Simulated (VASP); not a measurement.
# TbCu2S2 (P-3m1) in VASP: reference runs, part 2 of 2

VASP 6.6.1.

**3. Single point, PBE, collinear spin, ferromagnetic start (atoms moved at random, drawn with an rms of 0.05 Å)**

Contents of INCAR:

```
SYSTEM = TbCu2S2
PREC     = Accurate       ! precision mode
ENCUT    = 520            ! plane-wave cutoff, eV
EDIFF    = 1E-7           ! SCF threshold, eV
ISMEAR   = -1             ! smearing method
SIGMA    = 0.05           ! smearing width, eV
LREAL    = .False.        ! projectors in reciprocal space
LASPH    = .True.         ! aspherical terms in the spheres
NELM     = 120            ! most SCF steps
ALGO     = Normal         ! electronic algorithm
ISIF     = 2              ! what is computed and relaxed
LWAVE    = .False.        ! write WAVECAR
LCHARG   = .True.         ! write CHGCAR
ISPIN    = 2              ! spin polarisation
MAGMOM   = 6 0.6 0.6 0 0  ! initial moments
LORBIT   = 11             ! projections on sites
LMAXMIX  = 6              ! l up to which the mixer works
GGA      = PE             ! functional
LELF     = .True.         ! ELF
LVHAR    = .True.       
NBANDS   = 38             ! bands
```

Contents of KPOINTS:

```
regular mesh
0
Gamma
  8 8 4
  0 0 0
```

Contents of POSCAR:

```
TbCu2S2
1.0
    3.9539534722      0.0000000000      0.0000000000
   -1.9769767361      3.4242241523      0.0000000000
    0.0000000000      0.0000000000      6.3718870000
Tb Cu S
1 2 2
Direct
   -0.0022460000      0.0119240000      0.0063850000
    0.3145640000      0.6319640000      0.3334550000
    0.6650900000      0.3294120000      0.6727220000
    0.3402210000      0.6665800000      0.7295380000
    0.6747490000      0.3420720000      0.2639390000
```

Potentials or basis: VASP PAW PBE potentials, release 64 (Tb, Cu, S).

On the command line:

```
> cat potpaw_PBE.64/Tb/POTCAR potpaw_PBE.64/Cu/POTCAR potpaw_PBE.64/S/POTCAR > POTCAR
> mpirun -np 1 vasp_std > vasp.out
```

OUTCAR:

```text
SYSTEM = TbCu2S2
   PREC = Accurate
   ENCUT = 520
   EDIFF = 1E-7
   ISMEAR = -1
   LREAL = .False.
   LASPH = .True.
   NELM = 120
   ISIF = 2
   ISPIN = 2
   LORBIT = 11
   GGA = PE

 ion  position               nearest neighbor table
   1  0.998  0.012  0.006-   5 2.77   5 2.82   5 2.84   4 2.85   4 2.86   4 2.94   2 2.98   3 3.08
[... 2210 lines left out ...]
    -1.976976736  3.424224152  0.000000000     0.000000000  0.292036957  0.000000000
     0.000000000  0.000000000  6.371887000     0.000000000  0.000000000  0.156939381

 POSITION                                       TOTAL-FORCE (eV/Angst)
 -----------------------------------------------------------------------------------
      3.92150      0.04083      0.04068         0.263443     -0.254804     -0.410770
     -0.00561      2.16399      2.12474         0.106940      0.456593      0.318919
      1.97850      1.12798      4.28651         0.067696      0.049439     -0.189705
      0.02740      2.28252      4.64853        -0.200465      0.098157      0.127299
      1.99166      1.17133      1.68179        -0.237613     -0.349385      0.154257
 -----------------------------------------------------------------------------------
    total drift:                               -0.000506      0.001470     -0.000029

  FREE ENERGIE OF THE ION-ELECTRON SYSTEM (eV)
  ---------------------------------------------------
  free  energy   TOTEN  =       -29.5653994189 eV

  energy  without entropy=      -29.5007185435  energy(sigma->0) =      -29.53305898

 total charge

# of ion       s       p       d       f       tot
--------------------------------------------------
    1        2.021   5.648   0.465   8.267  16.401
    2        0.376   0.360   9.265   0.000  10.001
    3        0.374   0.352   9.265   0.000   9.991
    4        1.308   2.404   0.000   0.000   3.712
    5        1.310   2.414   0.000   0.000   3.725
--------------------------------------------------
tot          5.389  11.178  18.995   8.267  43.829

 magnetization (x)

# of ion       s       p       d       f       tot
--------------------------------------------------
    1       -0.006  -0.055   0.026   5.507   5.473
    2       -0.007  -0.004  -0.009   0.000  -0.020
    3       -0.005  -0.003  -0.007   0.000  -0.015
    4       -0.002  -0.012   0.000   0.000  -0.014
    5       -0.003  -0.014   0.000   0.000  -0.017
--------------------------------------------------
tot         -0.023  -0.088   0.010   5.507   5.407
```

It took 58 min on 1 thread of Intel Xeon Platinum 8488C (Sapphire Rapids), shared host; peak memory 0.78 GiB.

Results:

- Free energy: -29.5654 eV
- Pressure: 1.9 GPa
- Largest force: 0.567 eV/Å
- Band gap on the k mesh: none (metal or under the smearing width)
- Net moment: 5.48 μB per cell
- Site moments: Tb +5.47; Cu -0.02, -0.01; S -0.01, -0.02 μB
- Valence electrons inside the program's atomic spheres: Tb 16.40; Cu 10.00, 9.99; S 3.71, 3.73

Forces on the atoms (eV/Å):
```
Tb   0.263 -0.255 -0.411
Cu   0.107  0.457  0.319
Cu   0.068  0.049 -0.190
S   -0.200  0.098  0.127
S   -0.238 -0.349  0.154
```

Levels at points of the mesh, in eV from the Fermi level:
Spin up:
| k point | band 25 | band 26 | band 27 | band 28 | band 29 | band 30 | band 31 | band 32 | band 33 | band 34 |
| --- | --- | --- | --- | --- | --- | --- | --- | --- | --- | --- |
| (0.00, 0.00, 0.00) | -2.20 | -2.15 | -1.71 | -1.25 | -1.24 | -0.27 | 0.42 | 0.92 | 1.03 | 1.14 |
| (0.50, 0.00, 0.00) | -3.37 | -3.28 | -3.09 | -2.92 | -2.69 | -0.25 | 2.29 | 2.67 | 3.47 | 3.54 |
| (0.00, 0.50, 0.00) | -3.41 | -3.25 | -3.01 | -2.98 | -2.61 | -0.28 | 2.22 | 2.72 | 3.46 | 3.56 |
| (0.50, 0.50, 0.00) | -3.37 | -3.28 | -3.09 | -2.94 | -2.71 | -0.26 | 2.27 | 2.70 | 3.48 | 3.55 |
| (0.00, 0.00, 0.50) | -2.17 | -2.02 | -2.02 | -1.61 | -1.53 | -0.20 | 0.98 | 1.06 | 1.18 | 2.00 |
| (0.50, 0.00, 0.50) | -3.45 | -3.40 | -3.10 | -2.37 | -1.92 | -0.52 | 1.47 | 1.85 | 2.89 | 3.20 |
| (0.00, 0.50, 0.50) | -3.44 | -3.33 | -3.18 | -2.27 | -1.81 | -0.60 | 1.42 | 1.83 | 2.98 | 3.16 |
| (0.50, 0.50, 0.50) | -3.45 | -3.41 | -3.10 | -2.37 | -1.90 | -0.56 | 1.48 | 1.83 | 2.85 | 3.18 |
Spin down:
| k point | band 20 | band 21 | band 22 | band 23 | band 24 | band 25 | band 26 | band 27 | band 28 | band 29 |
| --- | --- | --- | --- | --- | --- | --- | --- | --- | --- | --- |
| (0.00, 0.00, 0.00) | -2.02 | -1.50 | -1.46 | -0.33 | -0.23 | 0.18 | 0.19 | 0.56 | 0.68 | 0.75 |
| (0.50, 0.00, 0.00) | -3.26 | -3.02 | -2.68 | -0.12 | -0.06 | 0.07 | 0.08 | 0.55 | 0.65 | 0.71 |
| (0.00, 0.50, 0.00) | -3.16 | -3.05 | -2.60 | -0.15 | -0.07 | 0.07 | 0.08 | 0.54 | 0.65 | 0.70 |
| (0.50, 0.50, 0.00) | -3.24 | -3.03 | -2.70 | -0.14 | -0.05 | 0.08 | 0.08 | 0.55 | 0.65 | 0.71 |
| (0.00, 0.00, 0.50) | -1.99 | -1.74 | -1.73 | -0.30 | -0.02 | 0.11 | 0.12 | 0.68 | 0.77 | 0.77 |
| (0.50, 0.00, 0.50) | -3.10 | -2.50 | -2.12 | -0.35 | -0.10 | 0.08 | 0.10 | 0.57 | 0.60 | 0.70 |
| (0.00, 0.50, 0.50) | -3.19 | -2.39 | -2.01 | -0.43 | -0.10 | 0.08 | 0.09 | 0.56 | 0.58 | 0.69 |
| (0.50, 0.50, 0.50) | -3.11 | -2.50 | -2.10 | -0.38 | -0.10 | 0.08 | 0.10 | 0.57 | 0.60 | 0.70 |

Caveat: the magnetic or orbital state may not be the lowest; spin-orbit coupling is left out, which moves the levels of the heavy elements; without U or exact exchange the f levels are misplaced, which can close gaps and shift moments and volumes.
